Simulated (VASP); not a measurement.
# MnAu (Pm-3m) in VASP: single point with PBEsol

Aim: the single point of MnAu with PBEsol.

Everything below comes from runs of VASP 6.6.1. Logs are shortened: lines on timing, memory, paths and dates and some standing lists are left out, and cuts for length are marked.

## Step 1: The cell of the first run

It takes space group Pm-3m (No. 221, cubic). The conventional cell has a = 3.208 Å, b = 3.208 Å, c = 3.208 Å, α = 90.00°, β = 90.00°, γ = 90.00°. Mn (site symmetry m-3m) has 8 Au at 2.78 Å and 6 Mn at 3.21 Å within 3.7 Å. Within 3.7 Å of Au (site symmetry m-3m) lie 8 Mn at 2.78 Å and 6 Au at 3.21 Å.

## Step 2: Single point, PBEsol, collinear spin, antiferromagnetic start

File INCAR:

```
PREC = Accurate
ENCUT = 520
EDIFF = 1E-7
ISMEAR = -1
SIGMA = 0.1
LREAL = F
LASPH = T
NELM = 150
ALGO = Normal
ISIF = 2
LWAVE = F
LCHARG = F
ISPIN = 2
MAGMOM = 3.5 -3.5 0 0
LORBIT = 11
LMAXMIX = 4
GGA = PS
NBANDS = 36
```

File KPOINTS:

```
regular mesh
0
Gamma
  12 12 6
```

File POSCAR:

```
MnAu
1.0
    3.2077580700      0.0000000000      0.0000000000
    0.0000000000      3.2077580700      0.0000000000
    0.0000000000      0.0000000000      6.4155161400
Mn Au
2 2
Direct
    0.5000000000      0.5000000000      0.2500000000
    0.5000000000      0.5000000000      0.7500000000
    0.0000000000      0.0000000000      0.0000000000
    0.0000000000      0.0000000000      0.5000000000
```

Potentials or basis: VASP PAW PBE potentials, release 64 (Mn_pv, Au).

The run is started by

```console
$ cat potpaw_PBE.64/Mn_pv/POTCAR potpaw_PBE.64/Au/POTCAR > POTCAR
$ mpirun -np 1 vasp_std > vasp.out
```

OUTCAR:

```text
PREC = Accurate
   ENCUT = 520
   EDIFF = 1E-7
   ISMEAR = -1
   LREAL = F
   LASPH = T
   NELM = 150
   ISIF = 2
   ISPIN = 2
   LORBIT = 11
   GGA = PS

 ion  position               nearest neighbor table
   1  0.500  0.500  0.250-   3 2.78   4 2.78   3 2.78   4 2.78   3 2.78   4 2.78   3 2.78   4 2.78

   2  0.500  0.500  0.750-   3 2.78   4 2.78   3 2.78   4 2.78   3 2.78   4 2.78   3 2.78   4 2.78

   3  0.000  0.000  0.000-   1 2.78   2 2.78   1 2.78   2 2.78   1 2.78   2 2.78   1 2.78   2 2.78
                             4 3.21   4 3.21
   4  0.000  0.000  0.500-   1 2.78   2 2.78   1 2.78   2 2.78   1 2.78   2 2.78   1 2.78   2 2.78
                             3 3.21   3 3.21

  LATTYP: Found a simple tetragonal cell.
 ALAT       =     3.2077580700
 C/A-ratio  =     2.0000000000

  Lattice vectors:

 A1 = (   3.2077580700,   0.0000000000,   0.0000000000)
 A2 = (   0.0000000000,   3.2077580700,   0.0000000000)
 A3 = (   0.0000000000,   0.0000000000,   6.4155161400)

Analysis of symmetry for initial positions (statically):
=====================================================================
 Subroutine PRICEL returns following result:

  LATTYP: Found a simple cubic cell.
 ALAT       =     3.2077580700
[... 12 lines left out ...]
 Subroutine GETGRP returns: Found 16 space group operations
 (whereof 16 operations were pure point group operations)
 out of a pool of 16 trial point group operations.

The static configuration has the point symmetry D_4h.

Analysis of symmetry for dynamics (positions and initial velocities):
=====================================================================
 Subroutine PRICEL returns following result:

  LATTYP: Found a simple cubic cell.
 ALAT       =     3.2077580700
[... 12 lines left out ...]
 Subroutine GETGRP returns: Found 16 space group operations
 (whereof 16 operations were pure point group operations)
 out of a pool of 16 trial point group operations.

The dynamic configuration has the point symmetry D_4h.

Analysis of structural, dynamic, and magnetic symmetry:
=====================================================================
 Subroutine PRICEL returns following result:

  LATTYP: Found a simple cubic cell.
 ALAT       =     3.2077580700
[... 12 lines left out ...]
 Subroutine GETGRP returns: Found 16 space group operations
 (whereof 16 operations were pure point group operations)
 out of a pool of 16 trial point group operations.

The overall configuration has the point symmetry D_4h.

 Subroutine INISYM returns: Found 16 space group operations
 (whereof 16 operations are pure point group operations),
 and found     2 'primitive' translations

----------------------------------------------------------------------------------------

                                     Primitive cell

  volume of cell :      33.0069

  direct lattice vectors                    reciprocal lattice vectors
     3.207758070  0.000000000  0.000000000     0.311744208  0.000000000  0.000000000
     0.000000000  3.207758070  0.000000000     0.000000000  0.311744208  0.000000000
     0.000000000  0.000000000  3.207758070     0.000000000  0.000000000  0.311744208

  length of vectors
     3.207758070  3.207758070  3.207758070     0.311744208  0.311744208  0.311744208

  position of ions in fractional coordinates (direct lattice)
     0.500000000  0.500000000  0.500000000
     0.000000000  0.000000000  0.000000000

  ion indices of the primitive-cell ions
   primitive index   ion index
                 1           1
                 2           3

----------------------------------------------------------------------------------------

 KPOINTS: regular mesh

Automatic generation of k-mesh.
 Grid dimensions read from file:
 generate k-points for:   12   12    6

 Generating k-lattice:

  Cartesian coordinates                     Fractional coordinates (reciprocal lattice)
     0.025978684  0.000000000  0.000000000     0.083333333  0.000000000  0.000000000
     0.000000000  0.025978684  0.000000000     0.000000000  0.083333333  0.000000000
     0.000000000  0.000000000  0.025978684     0.000000000  0.000000000  0.166666667

  Length of vectors
     0.025978684  0.025978684  0.025978684

  Shift w.r.t. Gamma in fractional coordinates (k-lattice)
     0.000000000  0.000000000  0.000000000

 Subroutine IBZKPT returns following result:
 ===========================================

 Found    112 irreducible k-points:

 Following reciprocal coordinates:
            Coordinates               Weight
  0.000000  0.000000  0.000000      1.000000
  0.083333  0.000000  0.000000      4.000000
  0.166667  0.000000  0.000000      4.000000
  0.250000  0.000000  0.000000      4.000000
  0.333333  0.000000  0.000000      4.000000
  0.416667  0.000000  0.000000      4.000000
[... 16 lines left out ...]
  0.333333  0.333333  0.000000      4.000000
  0.416667  0.333333  0.000000      8.000000
 [... further k-points ...]
   k-points           NKPTS =    112   k-points in BZ     NKDIM =    112   number of bands    NBANDS=     36
   number of dos      NEDOS =    301   number of ions     NIONS =      4
   total plane-waves  NPLWV =  27648
   dimension x,y,z NGX =    24 NGY =   24 NGZ =   48
   dimension x,y,z NGXF=    48 NGYF=   48 NGZF=   96
   ions per type =               2   2
   NGX,Y,Z   is equivalent  to a cutoff of  12.44, 12.44, 12.44 a.u.
   NGXF,Y,Z  is equivalent  to a cutoff of  24.88, 24.88, 24.88 a.u.
 SYSTEM =  unknown system
   PREC   = accura    normal or accurate (medium, high low for compatibility)
   ISTART =      0    job   : 0-new  1-cont  2-samecut
   ICHARG =      2    charge: 1-file 2-atom 10-const
   ISPIN  =      2    spin polarized calculation?
   LNONCOLLINEAR =      F non collinear calculations
   LSORBIT =      F    spin-orbit coupling
   LASPH  =      T    aspherical Exc in radial PAW
   ENCUT  =  520.0 eV  38.22 Ry    6.18 a.u.   5.96  5.96 11.93*2*pi/ulx,y,z
   NELM   =    150;   NELMIN=  2; NELMDL= -5     # of ELM steps
   EDIFF  = 0.1E-06   stopping-criterion for ELM
   LREAL  =      F    real-space projection
   EDIFFG = 0.1E-05   stopping-criterion for IOM
   NSW    =      0    number of steps for IOM
   IBRION =     -1    ionic relax: 0-MD 1-quasi-New 2-CG
   NFREE  =      0    steps in history (QN), initial steepest desc. (CG)
   ISIF   =      2    stress and relaxation
   ISYM   =      2    0-nonsym 1-usesym 2-fastsym
   POTIM  = 0.5000    time-step for ionic-motion
   TEBEG  =    0.0;   TEEND  =   0.0 temperature during run
   PSTRESS=    0.0 pullay stress
   NELECT =      48.0000    total number of electrons
   NUPDOWN=      -1.0000    fix difference up-down
   EMIN   =  10.00;   EMAX   =-10.00  energy-range for DOS
   EFERMI =   0.00;   METHOD = LEGACY
   ISMEAR =    -1;   SIGMA  =   0.10  broadening in eV -4-tet -1-fermi 0-gaus
   EFERMI_NEDOS =   21; number of points for ismear=-14 and -15
   IALGO  =     38    algorithm
   IMIX   =      4    mixing-type and parameters
     AMIX     =   0.40;   BMIX     =  1.00
     AMIX_MAG =   1.60;   BMIX_MAG =  1.00
  volume/ion in A,a.u.               =      16.50       111.37
  Fermi-wavevector in a.u.,A,eV,Ry     =   1.472121  2.781906 29.485751  2.167142
  Thomas-Fermi vector in A             =   2.587174
   LORBIT       =     11    0 simple, 1 ext, 2 COOP (PROOUT), +10 PAW based schemes
   GGA     = PS    functional components
   LHFCALC =     F    Hartree Fock is set to
   AEXX    =    0.0000 exact exchange contribution
   IVDW    =     0    specifies the selected vdW correction
   LEPSILON=     F    determine dielectric tensor
   LRPA    =     F    only Hartree local field effects (RPA)
 spin polarized calculation
  energy-cutoff  :      520.00
  volume of cell :       66.01
 maximum number of plane-waves:      1824
 NGX is ok and might be reduce to    24
   NGX = 11   NGY = 11   NGZ = 23

 number of electron      48.0000074 magnetization      -0.0000000

 number of electron      48.0000074 magnetization       0.0000000

 Free energy of the ion-electron system (eV)
  ---------------------------------------------------
  ext. energy  EPLUGINS =         0.00000000
  ---------------------------------------------------
  free energy    TOTEN  =       -27.08991326 eV

  energy without entropy =      -27.02255203  energy(sigma->0) =      -27.05623264

 E-fermi :   8.3097     XC(G=0): -12.3601

 val. band max:        8.3070311864   @ k =   0.3333   0.0000   0.0000
 cond. band min:       8.3138625357   @ k =   0.5000   0.0000   0.1667
 fundamental gap:      0.0068313493
 Fermi energy:         8.3096671979

 spin component 1

 k-point     1 :       0.0000    0.0000    0.0000
  band No.  band energies     occupation
      1     -41.7439      1.00000
      2     -41.7173      1.00000
      3     -41.7173      1.00000
      4     -37.6682      1.00000
      5     -37.6146      1.00000
      6     -37.6146      1.00000
[... 925 lines left out ...]
     35      15.8623      0.00000
     36      16.7626      0.00000

 [... further k-points ...]

 spin component 2

 k-point     1 :       0.0000    0.0000    0.0000
  band No.  band energies     occupation
      1     -41.7439      1.00000
      2     -41.7173      1.00000
      3     -41.7173      1.00000
      4     -37.6682      1.00000
      5     -37.6146      1.00000
      6     -37.6146      1.00000
[... 925 lines left out ...]
     35      15.8623      0.00000
     36      16.7626      0.00000

 [... further k-points ...]

------------------------ aborting loop because EDIFF is reached ----------------------------------------

  FORCE on cell =-STRESS in cart. coord.  units (eV):
  Direction    XX          YY          ZZ          XY          YZ          ZX
  --------------------------------------------------------------------------------------
  -------------------------------------------------------------------------------------
  Total       -2.5064578     -2.5064578     -3.5228705      0.0000000     -0.0000000      0.0000000
  in kB      -60.8325701    -60.8325701    -85.5012460      0.0000000     -0.0000000      0.0000000
  external PRESSURE =     -69.0554621 kB  Pullay stress =       0.0000000 kB

 VOLUME and BASIS-vectors are now :
 -----------------------------------------------------------------------------
  energy-cutoff  :      520.00
  volume of cell :       66.01
      direct lattice vectors                 reciprocal lattice vectors
     3.207758070  0.000000000  0.000000000     0.311744208  0.000000000  0.000000000
     0.000000000  3.207758070  0.000000000     0.000000000  0.311744208  0.000000000
     0.000000000  0.000000000  6.415516140     0.000000000  0.000000000  0.155872104

 POSITION                                       TOTAL-FORCE (eV/Angst)
 -----------------------------------------------------------------------------------
      1.60388      1.60388      1.60388         0.000000     -0.000000     -0.000000
      1.60388      1.60388      4.81164         0.000000     -0.000000     -0.000000
      0.00000      0.00000      0.00000         0.000000      0.000000     -0.000000
      0.00000      0.00000      3.20776         0.000000      0.000000      0.000000
 -----------------------------------------------------------------------------------
    total drift:                                0.000000     -0.000000     -0.000000

  FREE ENERGIE OF THE ION-ELECTRON SYSTEM (eV)
  ---------------------------------------------------
  free  energy   TOTEN  =       -27.0899132556 eV

  energy  without entropy=      -27.0225520265  energy(sigma->0) =      -27.05623264

 total charge

# of ion       s       p       d       tot
------------------------------------------
    1        0.275   6.208   4.925  11.408
    2        0.275   6.208   4.925  11.408
    3        0.671   0.405   8.636   9.712
    4        0.671   0.405   8.636   9.712
--------------------------------------------------
tot          1.892  13.226  27.122  42.240

 magnetization (x)

# of ion       s       p       d       tot
------------------------------------------
    1        0.036   0.022   3.829   3.887
    2       -0.036  -0.022  -3.829  -3.887
    3        0.000   0.000   0.000   0.000
    4        0.000   0.000   0.000   0.000
--------------------------------------------------
tot          0.000   0.000   0.000   0.000
```

Run time: 3.3 min. Hardware: 1 thread of Intel Xeon 6975P-C (Granite Rapids), shared host; peak memory 0.46 GiB.

What came out:

- Free energy: -27.0899 eV
- Pressure: -6.9 GPa
- Band gap on the k mesh: zero (filled and empty bands overlap)
- Net moment: 0.00 μB per cell
- Site moments: Mn +3.89, -3.89; Au +0.00 μB
- Valence electrons inside the program's atomic spheres: Mn 11.41; Au 9.71

Caveat: the cell stands under tension; the antiferromagnetic order is the one typed at the start, and another may lie lower; the PAW data sets were made with another functional, which shifts forces and pressure a little; spin-orbit coupling is left out, which moves the levels of the heavy elements.
